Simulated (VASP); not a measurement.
## RuF3: equation of state with PBE

RuF3:

```
Ru F
1.0
     3.09945   -4.46435    0.00000
     3.09945    4.46435    0.00000
    -1.25746    0.00000    6.16178
Ru F
2 6
Direct
  0.00000 0.00000 0.00000
  0.00000 0.00000 0.50000
  0.12732 0.32050 0.38406
  0.85255 0.14745 0.75000
  0.67950 0.87268 0.11594
  0.87268 0.67950 0.61594
  0.14745 0.85255 0.25000
  0.32050 0.12732 0.88406
```

The cell comes from a database or a generator and needn't be the stable form of this composition.

```
Program             : VASP 6.6.1
Task                : equation of state
Functional          : PBE
Potentials or basis : VASP PAW PBE potentials, release 64 (Ru_pv, F)
Cutoff              : 520 eV
k mesh              : 6 × 6 × 5
Occupations         : fermi-dirac, width 0.05 eV
Spin                : no spin polarisation
```

```yaml
Equilibrium_volume: 20.54 Å³/atom
Bulk_modulus_at_fixed_shape_and_positions: 73 GPa
Pressure_derivative_of_the_bulk_modulus: 4.8
```

Energy against volume, from the lowest point:
```
volume (Å³/atom)  energy (meV/atom)
          20.036               2.92
          20.463               0.00
          20.889               1.21
          21.315               6.08
          21.741              14.21
          22.168              25.23
          22.594              38.80
```

All runs of the series together: 33 min on 1 thread of AMD EPYC 9R45 96-Core Processor (Zen 5), with other jobs on the host.

Caveat: the cell was scaled at fixed shape and fractional positions, which overstates the stiffness of a crystal with free parameters, most of all of layers and chains.
